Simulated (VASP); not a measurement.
# YZnSi (Amm2) in VASP: a series of runs, part 2 of 2

VASP 6.6.1. The steps go on from the part before.

### 3 Electric field gradients, r2SCAN (shortest bond scaled by 0.58)

POSCAR

```
YZnSi
1.0
    4.0818030464      0.0000000000      0.0000000000
   -2.0409015232      3.5349451314      0.0000000000
    0.0000000000      0.0000000000      4.0715064400
Y Zn Si
1 1 1
Direct
    0.0000000000      0.0000000000      0.0000000000
    0.1933333333      0.5966666667      0.5000000000
    0.8066666667      0.4033333333      0.5000000000
```

INCAR.step1

```
SYSTEM = YZnSi
PREC = Accurate
ENCUT = 520
ISMEAR = -1
SIGMA = 0.05
LREAL = .FALSE.
LASPH = .TRUE.
NELM = 60
NBANDS = 20
GGA = PE
ALGO = Normal
EDIFF = 1E-4
LWAVE = .TRUE.
LCHARG = .FALSE.
```

INCAR.step2

```
SYSTEM = YZnSi
PREC = Accurate
ENCUT = 520
EDIFF = 1E-8
ISMEAR = -1
SIGMA = 0.05
LREAL = .FALSE.
LASPH = .TRUE.
NELM = 60
ALGO = Normal
ISIF = 2
LWAVE = .FALSE.
LCHARG = .FALSE.
METAGGA = R2SCAN
LMIXTAU = .TRUE.
LEFG = .TRUE.
NBANDS = 20
ISTART = 1
```

KPOINTS

```
regular mesh
0
G
  9 9 8
  0 0 0
```

Potentials or basis: VASP PAW PBE potentials, release 64 (Y_sv, Zn, Si).

Started as:

```
$ cat potpaw_PBE.64/Y_sv/POTCAR potpaw_PBE.64/Zn/POTCAR potpaw_PBE.64/Si/POTCAR > POTCAR
$ cp INCAR.step1 INCAR
$ mpirun -np 1 vasp_std > vasp.out
$ cp INCAR.step2 INCAR
$ mpirun -np 1 vasp_std > vasp.out
```

OUTCAR:

```text
SYSTEM = YZnSi
   PREC = Accurate
   ENCUT = 520
   EDIFF = 1E-8
   ISMEAR = -1
   LREAL = .FALSE.
   LASPH = .TRUE.
   NELM = 60
   ISIF = 2
   METAGGA = R2SCAN
   ISTART = 1

 ion  position               nearest neighbor table
   1  0.000  0.000  0.000-   2 2.96   2 2.96   3 2.96   3 2.96   3 2.96   3 2.96   2 2.96   2 2.96
                             3 3.50   3 3.50   2 3.50   2 3.50
   2  0.193  0.597  0.500-   3 1.37   1 2.96   1 2.96   1 2.96   1 2.96   3 2.98   3 2.98   1 3.50
                             1 3.50
   3  0.807  0.403  0.500-   2 1.37   1 2.96   1 2.96   1 2.96   1 2.96   2 2.98   2 2.98   1 3.50
                             1 3.50

 -----------------------------------------------------------------------------
|                                                                             |
|           W    W    AA    RRRRR   N    N  II  N    N   GGGG   !!!           |
|           W    W   A  A   R    R  NN   N  II  NN   N  G    G  !!!           |
|           W    W  A    A  R    R  N N  N  II  N N  N  G       !!!           |
|           W WW W  AAAAAA  RRRRR   N  N N  II  N  N N  G  GGG   !            |
|           WW  WW  A    A  R   R   N   NN  II  N   NN  G    G                |
|           W    W  A    A  R    R  N    N  II  N    N   GGGG   !!!           |
|                                                                             |
|     The distance between some ions is very small. Please check the          |
|     nearest-neighbor list in the OUTCAR file.                               |
|     I HOPE YOU KNOW WHAT YOU ARE DOING!                                     |
|                                                                             |
 -----------------------------------------------------------------------------

  LATTYP: Found a hexagonal cell.
 ALAT       =     4.0818030464
 C/A-ratio  =     0.9974774367

  Lattice vectors:

 A1 = (   4.0818030464,   0.0000000000,   0.0000000000)
 A2 = (  -2.0409015232,   3.5349451314,   0.0000000000)
 A3 = (   0.0000000000,   0.0000000000,   4.0715064400)

Analysis of symmetry for initial positions (statically):
=====================================================================
 Subroutine PRICEL returns:
 Original cell was already a primitive cell.

 Routine SETGRP: Setting up the symmetry group for a
 hexagonal supercell.

 Subroutine GETGRP returns: Found  4 space group operations
 (whereof  4 operations were pure point group operations)
 out of a pool of 24 trial point group operations.

The static configuration has the point symmetry C_2v.

Analysis of symmetry for dynamics (positions and initial velocities):
=====================================================================
 Subroutine PRICEL returns:
 Original cell was already a primitive cell.

 Routine SETGRP: Setting up the symmetry group for a
 hexagonal supercell.

 Subroutine GETGRP returns: Found  4 space group operations
 (whereof  4 operations were pure point group operations)
 out of a pool of 24 trial point group operations.

The dynamic configuration has the point symmetry C_2v.

 Subroutine INISYM returns: Found  4 space group operations
[... 106 lines left out ...]
   ISYM   =      2    0-nonsym 1-usesym 2-fastsym
   POTIM  = 0.5000    time-step for ionic-motion
   TEBEG  =    0.0;   TEEND  =   0.0 temperature during run
   PSTRESS=    0.0 pullay stress
   NELECT =      27.0000    total number of electrons
   NUPDOWN=      -1.0000    fix difference up-down
   EMIN   =  10.00;   EMAX   =-10.00  energy-range for DOS
   EFERMI =   0.00;   METHOD = LEGACY
   ISMEAR =    -1;   SIGMA  =   0.05  broadening in eV -4-tet -1-fermi 0-gaus
   EFERMI_NEDOS =   21; number of points for ismear=-14 and -15
   IALGO  =     38    algorithm
   IMIX   =      4    mixing-type and parameters
     AMIX     =   0.40;   BMIX     =  1.00
     AMIX_MAG =   1.60;   BMIX_MAG =  1.00
  volume/ion in A,a.u.               =      19.58       132.15
  Fermi-wavevector in a.u.,A,eV,Ry     =   1.263377  2.387435 21.716534  1.596120
  Thomas-Fermi vector in A             =   2.396737
   LORBIT       =      0    0 simple, 1 ext, 2 COOP (PROOUT), +10 PAW based schemes
   METAGGA = R2SCAN    functional components
   LHFCALC =     F    Hartree Fock is set to
   AEXX    =    0.0000 exact exchange contribution
   IVDW    =     0    specifies the selected vdW correction
   LEPSILON=     F    determine dielectric tensor
   LRPA    =     F    only Hartree local field effects (RPA)
 non-spin polarized calculation
  energy-cutoff  :      520.00
  volume of cell :       58.75
 maximum number of plane-waves:      1597
   NGX = 15   NGY = 15   NGZ = 15

 number of electron      26.9999999 magnetization

 Free energy of the ion-electron system (eV)
  ---------------------------------------------------
  ext. energy  EPLUGINS =         0.00000000
  ---------------------------------------------------
  free energy    TOTEN  =       -24.23908878 eV

  energy without entropy =      -24.22863997  energy(sigma->0) =      -24.23386437

 E-fermi :   4.9788     XC(G=0): -11.1573

 val. band max:        4.9651189630   @ k =  -0.1111   0.4444   0.2500
 cond. band min:       5.0145308204   @ k =   0.0000   0.0000   0.0000
 fundamental gap:      0.0494118574
 Fermi energy:         4.9788088751

 k-point     1 :       0.0000    0.0000    0.0000
  band No.  band energies     occupation
      1     -39.2224      2.00000
      2     -18.5847      2.00000
      3     -18.5264      2.00000
      4     -18.5153      2.00000
      5      -8.4258      2.00000
      6      -7.3993      2.00000
[... 541 lines left out ...]
     19      10.7545      0.00000
     20      11.7994      0.00000

 [... further k-points ...]
[... 5 lines left out ...]
  --------------------------------------------------------------------------------------
  -------------------------------------------------------------------------------------
  Total       55.3448213     18.8143534      0.7770984     31.6363132      0.0000000      0.0000000
  in kB     1509.3769846    513.1094721     21.1932116    862.7929747      0.0000000      0.0000000
  external PRESSURE =     681.2265561 kB  Pullay stress =       0.0000000 kB

 VOLUME and BASIS-vectors are now :
 -----------------------------------------------------------------------------
  energy-cutoff  :      520.00
  volume of cell :       58.75
      direct lattice vectors                 reciprocal lattice vectors
     4.081803046  0.000000000  0.000000000     0.244989773  0.141444911  0.000000000
    -2.040901523  3.534945131  0.000000000     0.000000000  0.282889822  0.000000000
     0.000000000  0.000000000  4.071506440     0.000000000  0.000000000  0.245609338

 POSITION                                       TOTAL-FORCE (eV/Angst)
 -----------------------------------------------------------------------------------
      0.00000      0.00000      0.00000         0.101508      0.058606      0.000000
     -0.42859      2.10918      2.03575        49.022199     28.302980      0.000000
      2.46949      1.42576      2.03575       -49.123707    -28.361585      0.000000
 -----------------------------------------------------------------------------------
    total drift:                                0.019425      0.011297     -0.000000

  FREE ENERGIE OF THE ION-ELECTRON SYSTEM (eV)
  ---------------------------------------------------
  free  energy   TOTEN  =       -24.2390887754 eV

  energy  without entropy=      -24.2286399734  energy(sigma->0) =      -24.23386437

 Electric field gradients (V/A^2)
---------------------------------------------------------------------
 ion       V_xx      V_yy      V_zz      V_xy      V_xz      V_yz
---------------------------------------------------------------------
   1      38.031   -12.935   -25.096    44.137     0.000    -0.000
   2      58.819     1.371   -60.189    49.760     0.000    -0.000
   3       4.848     1.323    -6.171     3.054     0.000    -0.000
---------------------------------------------------------------------

 Electric field gradients after diagonalization (V/A^2)
 (convention: |V_zz| > |V_xx| > |V_yy|)
----------------------------------------------------------------------
 ion       V_xx      V_yy      V_zz     asymmetry (V_yy - V_xx)/ V_zz
----------------------------------------------------------------------
   1     -38.417   -25.096    63.513       0.210
   2     -60.189   -27.361    87.550       0.375
   3      -6.171    -0.440     6.611       0.867
----------------------------------------------------------------------

           NMR quadrupolar parameters

 Cq : quadrupolar parameter    Cq=e*Q*V_zz/h
 eta: asymmetry parameters     (V_yy - V_xx)/ V_zz
 Q  : nuclear electric quadrupole moment in mb (millibarn)
----------------------------------------------------------------------
 ion       Cq(MHz)       eta       Q (mb)
----------------------------------------------------------------------
   1       0.154       0.210       1.000
   2       0.212       0.375       1.000
   3       0.016       0.867       1.000
----------------------------------------------------------------------
```

It took 5.9 min on 1 thread of AMD EPYC 9R45 (Zen 5), shared host; peak memory 0.29 GiB.

Results:

```
Free energy                             : -24.2391 eV
Pressure                                : 68.1 GPa
Largest force                           : 56.723 eV/Å
Band gap on the k mesh                  : zero (an odd number of electrons rules out a gap without spin polarisation)
Largest electric field gradient by atom : Y +63.5; Zn +87.5; Si +6.6 V/Å²
```

Forces on the atoms (eV/Å):
```
Y     0.102   0.059   0.000
Zn   49.022  28.303   0.000
Si  -49.124 -28.362   0.000
```

Electric field gradients, principal values (V/Å²):
```csv
atom,least,middle,greatest (by size)
1 Y,-25.096,-38.417,63.513
2 Zn,-27.361,-60.189,87.550
3 Si,-0.440,-6.171,6.611
```

Caveat: the cell differs from its parent crystal (shortest bond scaled by 0.58); atoms lie so close that the PAW spheres overlap strongly, which falsifies energies and pressures; the stress differs along the axes, from 2 to 151 GPa; without QUAD_EFG the Cq values of the log hold for a quadrupole moment of 1 mb, not for the nuclei; the PAW data sets were made with another functional, which shifts forces and pressure a little.

The gap in the log of VASP goes by the Fermi energy; the results here count the filled bands.